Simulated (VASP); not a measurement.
# TiSe2: structure and properties in VASP, part 6 of 7

Aim: relax TiSe2 with PBEsol, compute its properties on that cell and hold them against experiment. The start is a cell from a database of measured crystal structures.

VASP 6.6.1, plane waves and PAW; the level of theory is named at each step.

Still holding for the runs below: This run has no spin polarisation, although Ti can carry a moment. The k-mesh is coarse for a metal. Spin-orbit coupling is off here; it would split degenerate levels.

So far. Step 10 (Bands along the symmetry lines (PBEsol + SOC)): Of the bands kept, 8 cross the Fermi level on this path (spinor bands, one electron each). The relaxed cell has a = 3.472, c = 5.909 Å (conventional setting).

## Step 11: Starting orbitals for the hybrid

This step: PBEsol, no spin polarisation; plane waves and PAW (Ti_sv, Se) (VASP 6.6.1).

A hybrid converges badly from random orbitals, so a cheap semilocal run writes a WAVECAR on the same mesh first.

File INCAR:

```
SYSTEM = TiSe2
PREC = Accurate
ENCUT = 400
EDIFF = 1E-05
NELM = 100
ISMEAR = 0
SIGMA = 0.05
LREAL = .FALSE.
ALGO = Normal
GGA = PS
NBANDS = 18
LASPH = .TRUE.
LORBIT = 11
LWAVE = .TRUE.
LCHARG = .FALSE.
KPAR = 2
```

File POSCAR:

```
TiSe2
1.0
    3.4721689686      0.0000000000      0.0000000000
   -1.7360844843      3.0069865331      0.0000000000
    0.0000000000      0.0000000000      5.9093828376
Ti Se
1 2
Direct
    0.0000000000      0.0000000000      0.0000000000
    0.3333333333      0.6666666667      0.2617671070
    0.6666666667      0.3333333333      0.7382328930
```

File KPOINTS:

```
Automatic mesh
0
Gamma
5 5 3
0 0 0
```

Potentials, in the order of the species: Ti_sv and Se (PBE family, release 64).

Started as:

```bash
$ mpirun -np 2 vasp_std
```

What it wrote:

```text
[... set-up lines as in an earlier step ...]
 entering main loop
       N       E                     dE             d eps       ncg     rms          rms(c)
DAV:   1     0.177705052060E+03    0.17771E+03   -0.10076E+04   432   0.110E+03
DAV:   2    -0.588566998775E+01   -0.18359E+03   -0.17905E+03   482   0.306E+02
DAV:   3    -0.217325027231E+02   -0.15847E+02   -0.15564E+02   608   0.870E+01
DAV:   4    -0.223279096852E+02   -0.59541E+00   -0.59364E+00   562   0.156E+01
DAV:   5    -0.223496224488E+02   -0.21713E-01   -0.21709E-01   624   0.264E+00    0.128E+01
DAV:   6    -0.210386232513E+02    0.13110E+01   -0.32960E+01   488   0.436E+01    0.105E+01
DAV:   7    -0.196712350059E+02    0.13674E+01   -0.19771E+01   560   0.312E+01    0.475E+00
DAV:   8    -0.194528011877E+02    0.21843E+00   -0.20003E+00   508   0.117E+01    0.144E+00
DAV:   9    -0.194337785276E+02    0.19023E-01   -0.13674E-01   516   0.310E+00    0.526E-01
DAV:  10    -0.194327415185E+02    0.10370E-02   -0.20262E-02   550   0.121E+00    0.181E-01
DAV:  11    -0.194327850973E+02   -0.43579E-04   -0.41242E-03   556   0.491E-01    0.103E-01
DAV:  12    -0.194326413951E+02    0.14370E-03   -0.54802E-04   518   0.177E-01    0.278E-02
DAV:  13    -0.194326381416E+02    0.32535E-05   -0.28512E-05   454   0.362E-02
   1 F= -.19432638E+02 E0= -.19431828E+02  d E =-.162039E-02
 writing wavefunctions
```

The job ended after 3.8 s (2 MPI ranks of Intel Xeon 6975P-C (Granite Rapids), shared host; peak memory 0.28 GiB; 6.8 s of CPU time).

Parts of OUTCAR (step 11):

```text
   k-points           NKPTS =     12   k-points in BZ     NKDIM =     12   number of bands    NBANDS=     18

   NELECT =      24.0000    total number of electrons

 E-fermi :   5.2406

 k-point     1 :       0.0000    0.0000    0.0000
  band No.  band energies     occupation
    ...
      5      -8.9944      2.00000
      6      -7.4192      2.00000
      7      -0.4606      2.00000
      8       2.9825      2.00000
      9       2.9825      2.00000
     10       5.5238      0.00000
     11       5.7425      0.00000
     12       5.7425      0.00000
     13       5.7821      0.00000
     14       5.8653      0.00000
    ...

  Total       -0.0491140     -0.0491140      0.2397242     -0.0000000     -0.0000000      0.0000000
  in kB       -1.2753848     -1.2753848      6.2251235     -0.0000000     -0.0000000      0.0000000
  external PRESSURE =       1.2247847 kB  Pullay stress =       0.0000000 kB

 POSITION                                       TOTAL-FORCE (eV/Angst)
 -----------------------------------------------------------------------------------
      0.00000      0.00000      0.00000        -0.000000      0.000000     -0.000000
     -0.00000      2.00466      1.54688         0.000000      0.000000      0.041079
      1.73608      1.00233      4.36250        -0.000000     -0.000000     -0.041079
 -----------------------------------------------------------------------------------
    total drift:                               -0.000000     -0.000000      0.000000

  FREE ENERGIE OF THE ION-ELECTRON SYSTEM (eV)
  ---------------------------------------------------
  free  energy   TOTEN  =       -19.4326381416 eV

  energy  without entropy=      -19.4310177503  energy(sigma->0) =      -19.43182795

[... 6 parts as in an earlier step ...]

[... 10 further parts left out ...]
```

This step gave:

```yaml
scf_cycles: 13
bands: 18
irreducible_k_points: 12
free_energy_toten: -19.43 eV
energy_at_zero_smearing: -19.43 eV
fermi_energy: 5.241 eV
pressure: 0.1225 GPa
```

The run ends at a pressure of 0.12 GPa, with forces up to 0.041 eV/Å.

## Step 12: Band structure (HSE06)

This step: HSE06, no spin polarisation; plane waves and PAW (Ti_sv, Se) (VASP 6.6.1).

HSE06 mixes in a quarter of exact exchange at short range, at far higher cost; in semiconductors this cures much of the gap error, while metals seldom gain.

File INCAR:

```
SYSTEM = TiSe2
PREC = Accurate
ENCUT = 400
EDIFF = 1E-06
NELM = 100
ISMEAR = 0
SIGMA = 0.05
LREAL = .FALSE.
ALGO = Normal
LHFCALC = .TRUE.
AEXX = 0.25
GGA = PE
HFSCREEN = 0.2
LASPH = .TRUE.
NBANDS = 18
PRECFOCK = Fast
LORBIT = 11
LWAVE = .FALSE.
LCHARG = .FALSE.
KPAR = 2
```

POSCAR is that of step 11.

KPOINTS is that of step 11.

File KPOINTS_OPT:

```
Line mode
6
Line-mode
Reciprocal
  0.00000000   0.00000000   0.00000000 GAMMA
  0.50000000   0.00000000   0.00000000 M

  0.50000000   0.00000000   0.00000000 M
  0.33333333   0.33333333   0.00000000 K

  0.33333333   0.33333333   0.00000000 K
  0.00000000   0.00000000   0.00000000 GAMMA

  0.00000000   0.00000000   0.00000000 GAMMA
  0.00000000   0.00000000   0.50000000 A

  0.00000000   0.00000000   0.50000000 A
  0.50000000   0.00000000   0.50000000 L

  0.50000000   0.00000000   0.50000000 L
  0.33333333   0.33333333   0.50000000 H

  0.33333333   0.33333333   0.50000000 H
  0.00000000   0.00000000   0.50000000 A

  0.50000000   0.00000000   0.50000000 L
  0.50000000   0.00000000   0.00000000 M

  0.33333333   0.33333333   0.00000000 K
  0.33333333   0.33333333   0.50000000 H
```

The run starts from files that an earlier step left in the folder.

Started as:

```bash
$ mpirun -np 2 vasp_std
```

What it wrote:

```text
[banner, memory and clock lines left out]
running    2 mpi-ranks, on    1 nodes
 distrk:  each k-point on    1 cores,    2 groups
 distr:  one band on    1 cores,    1 groups

 POSCAR found type information on POSCAR TiSe
 POSCAR found :  2 types and       3 ions
 LDA part: xc-table for (Slater+PW92), standard interpolation
 found WAVECAR, reading the header
 POSCAR, INCAR and KPOINTS ok, starting setup
 FFT: planning ... GRIDC
 FFT: planning ... GRID_SOFT
 FFT: planning ... GRID
 reading WAVECAR
 the WAVECAR file was read successfully
 initial charge from wavefunction
 entering main loop
       N       E                     dE             d eps       ncg     rms          rms(c)
DAV:   1    -0.223023809673E+02   -0.22302E+02   -0.25835E+00   456   0.102E+01    0.377E+00
DAV:   2    -0.221025827744E+02    0.19980E+00   -0.18520E+00   444   0.137E+01    0.249E+00
DAV:   3    -0.220986361675E+02    0.39466E-02   -0.31647E-01   438   0.704E+00    0.102E+00
DAV:   4    -0.221131719259E+02   -0.14536E-01   -0.24497E-02   456   0.929E-01    0.690E-01
DAV:   5    -0.221099565159E+02    0.32154E-02   -0.32826E-02   456   0.183E+00    0.429E-01
DAV:   6    -0.221096440851E+02    0.31243E-03   -0.49963E-03   456   0.901E-01    0.181E-01
DAV:   7    -0.221099183586E+02   -0.27427E-03   -0.55752E-04   504   0.139E-01    0.865E-02
DAV:   8    -0.221098694917E+02    0.48867E-04   -0.55139E-04   476   0.226E-01    0.575E-02
DAV:   9    -0.221098711544E+02   -0.16626E-05   -0.66237E-05   472   0.107E-01    0.249E-02
DAV:  10    -0.221098769698E+02   -0.58154E-05   -0.95395E-06   542   0.225E-02    0.125E-02
DAV:  11    -0.221098775120E+02   -0.54219E-06   -0.74586E-06   428   0.277E-02
   1 F= -.22109878E+02 E0= -.22109635E+02  d E =-.485466E-03
 Start KPOINTS_OPT (optional k-point list driver)
k-point batch [1-12\54]
       N       E                     dE             ncg
DAV:   1    -0.117580286718E+04   -0.81757E+04      432
DAV:   2    -0.360692143121E+04   -0.24311E+04      462
DAV:   3    -0.384589247559E+04   -0.23897E+03      594
DAV:   4    -0.385937416324E+04   -0.13482E+02      564
DAV:   5    -0.385983405676E+04   -0.45989E+00      606
DAV:   6    -0.385984735506E+04   -0.13298E-01      606
DAV:   7    -0.385984771865E+04   -0.36359E-03      610
DAV:   8    -0.385984772803E+04   -0.93781E-05      468
DAV:   9    -0.385984772835E+04   -0.32082E-06      376
[...]
k-point batch [49-54\54]
       N       E                     dE             ncg
DAV:   1     0.391352579672E+04   -0.57325E+04      216
DAV:   2     0.272634020789E+04   -0.11872E+04      230
DAV:   3     0.261061427804E+04   -0.11573E+03      274
DAV:   4     0.260506753645E+04   -0.55467E+01      278
DAV:   5     0.260486674723E+04   -0.20079E+00      286
DAV:   6     0.260485989412E+04   -0.68531E-02      302
DAV:   7     0.260485965980E+04   -0.23433E-03      284
DAV:   8     0.260485965522E+04   -0.45805E-05      210
DAV:   9     0.260485965514E+04   -0.70833E-07      150
```

The job ended after 11 min (2 MPI ranks; peak memory 0.53 GiB; 21 min of CPU time).

OUTCAR, selected parts (step 12):

```text
   k-points           NKPTS =     12   k-points in BZ     NKDIM =     75   number of bands    NBANDS=     18

   NELECT =      24.0000    total number of electrons

  exchange ACFDT corr.  =         0.00000000  see jH, gK, PRB 81, 115126

 E-fermi :   5.4571

 k-point     1 :       0.0000    0.0000    0.0000
  band No.  band energies     occupation
    ...
      6      -8.9408      2.00000
      7      -1.3807      2.00000
      8       2.3458      2.00000
      9       2.3458      2.00000
     10       5.2411      2.00000
     11       5.7569      0.00000
     12       5.7569      0.00000
     13       6.1910      0.00000
     14       6.1910      0.00000
     15       6.3572      0.00000
    ...

 POSITION                                       TOTAL-FORCE (eV/Angst)
 -----------------------------------------------------------------------------------
      0.00000      0.00000      0.00000         0.000000      0.000000      0.000000
     -0.00000      2.00466      1.54688         0.000000      0.000000     -0.206036
      1.73608      1.00233      4.36250        -0.000000     -0.000000      0.206036
 -----------------------------------------------------------------------------------
    total drift:                                0.000000     -0.000000      0.000000

  FREE ENERGIE OF THE ION-ELECTRON SYSTEM (eV)
  ---------------------------------------------------
  free  energy   TOTEN  =       -22.1098775120 eV

  energy  without entropy=      -22.1093920464  energy(sigma->0) =      -22.10963478

[... 7 parts as in an earlier step ...]

[... 9 further parts left out ...]
```

The k-mesh is coarse for exact exchange; levels may shift by about 0.1 eV on a finer one.

Numbers from this step:

```yaml
scf_cycles: 11
free_energy_toten: -22.11 eV
energy_at_zero_smearing: -22.11 eV
fermi_energy: 5.457 eV
```

The electronic bands at the labelled points (eV, zero at the Fermi level; # counts the bands kept):

```csv
point,#3,#4,#5,#6,#7,#8,#9,#10
Γ,-3.11,-0.22,0.30,0.30,0.73,0.73,0.90,3.69
0.40 of the way,-3.03,-2.84,-1.18,-0.89,0.59,1.70,1.77,3.44
M,-3.77,-3.71,-3.16,-2.07,0.14,1.97,2.51,3.56
0.40 of the way,-3.86,-3.63,-3.23,-3.09,0.94,1.97,2.41,3.43
K,-5.15,-3.54,-3.54,-3.34,1.71,2.23,2.23,2.86
0.60 of the way,-3.35,-2.94,-2.03,-0.96,0.84,1.75,1.94,3.06
Γ,-3.11,-0.22,0.30,0.30,0.73,0.73,0.90,3.69
0.40 of the way,-3.09,-1.38,0.19,0.19,0.73,0.73,1.38,3.84
A,-3.04,-3.04,0.00,0.00,0.72,0.72,1.67,4.14
0.60 of the way,-3.42,-3.16,-2.26,-1.50,0.34,2.04,2.22,3.30
L,-3.75,-3.44,-1.86,-1.53,-0.18,1.95,2.45,3.44
0.60 of the way,-4.00,-3.95,-3.03,-2.51,0.92,1.97,2.15,3.25
H,-4.91,-4.29,-2.97,-2.97,1.72,1.72,1.72,3.89
0.60 of the way,-3.33,-2.60,-2.19,-1.98,1.10,1.56,2.58,2.86
A,-3.04,-3.04,0.00,0.00,0.72,0.72,1.67,4.14
jump to L,-3.75,-3.44,-1.86,-1.53,-0.18,1.95,2.45,3.44
0.40 of the way,-3.83,-3.36,-2.41,-1.71,-0.01,1.96,2.48,3.69
M,-3.77,-3.71,-3.16,-2.07,0.14,1.97,2.51,3.56
jump to K,-5.15,-3.54,-3.54,-3.34,1.71,2.23,2.23,2.86
0.40 of the way,-5.30,-3.60,-3.32,-3.32,1.71,1.99,1.99,3.24
H,-4.91,-4.29,-2.97,-2.97,1.72,1.72,1.72,3.89
```

Of the projections kept (Ti, Se), the largest for each band there; the rest of the weight can lie on other orbitals:

```csv
point,#3,#4,#5,#6,#7,#8,#9,#10
Γ,Ti 0.53,Se 0.97,Se 0.97,Se 0.97,Ti 0.97,Ti 0.97,Ti 0.91,Ti 0.56
M,Se 0.90,Se 0.60,Se 0.51,Se 0.92,Ti 0.82,Ti 1.00,Ti 0.96,Ti 0.82
K,Se 0.70,Se 0.73,Se 0.73,Se 0.88,Ti 0.96,Ti 0.87,Ti 0.87,Ti 0.85
Γ,Ti 0.53,Se 0.97,Se 0.97,Se 0.97,Ti 0.97,Ti 0.97,Ti 0.91,Ti 0.56
A,Ti 0.55,Ti 0.55,Se 0.97,Se 0.97,Ti 0.97,Ti 0.97,Ti 0.81,Ti 0.54
L,Se 0.62,Se 0.55,Se 0.91,Se 0.91,Ti 0.89,Ti 0.99,Ti 0.97,Ti 0.71
```

Force by atom:

| atom | x (eV/Å) | y (eV/Å) | z (eV/Å) | size |
| --- | --- | --- | --- | --- |
| Ti1 | 0.000 | 0.000 | 0.000 | 0.000 |
| Se2 | 0.000 | 0.000 | -0.206 | 0.206 |
| Se3 | 0.000 | 0.000 | 0.206 | 0.206 |

There is no gap at this level.

(Part 6 of 7 ends here.)

[Lines on the potential files, build, host, timing and source positions are cut from VASP's logs without a mark.]

[Logs are printed without paths, hosts, clocks, repeated set-up lines and the standing remarks that a program may print on its own settings, such as how far it seeks lower states.]

[Hosts, paths, dates, database ids (printed as entryN), source tags and the programs' standing remarks are cut or masked in the printed files.]

[A measured line is paired with the nearest computed mode of its activity, which favours agreement.]

[In band tables of VASP the shares of atoms and orbitals are scaled to a sum of 1 inside the atoms' spheres.]
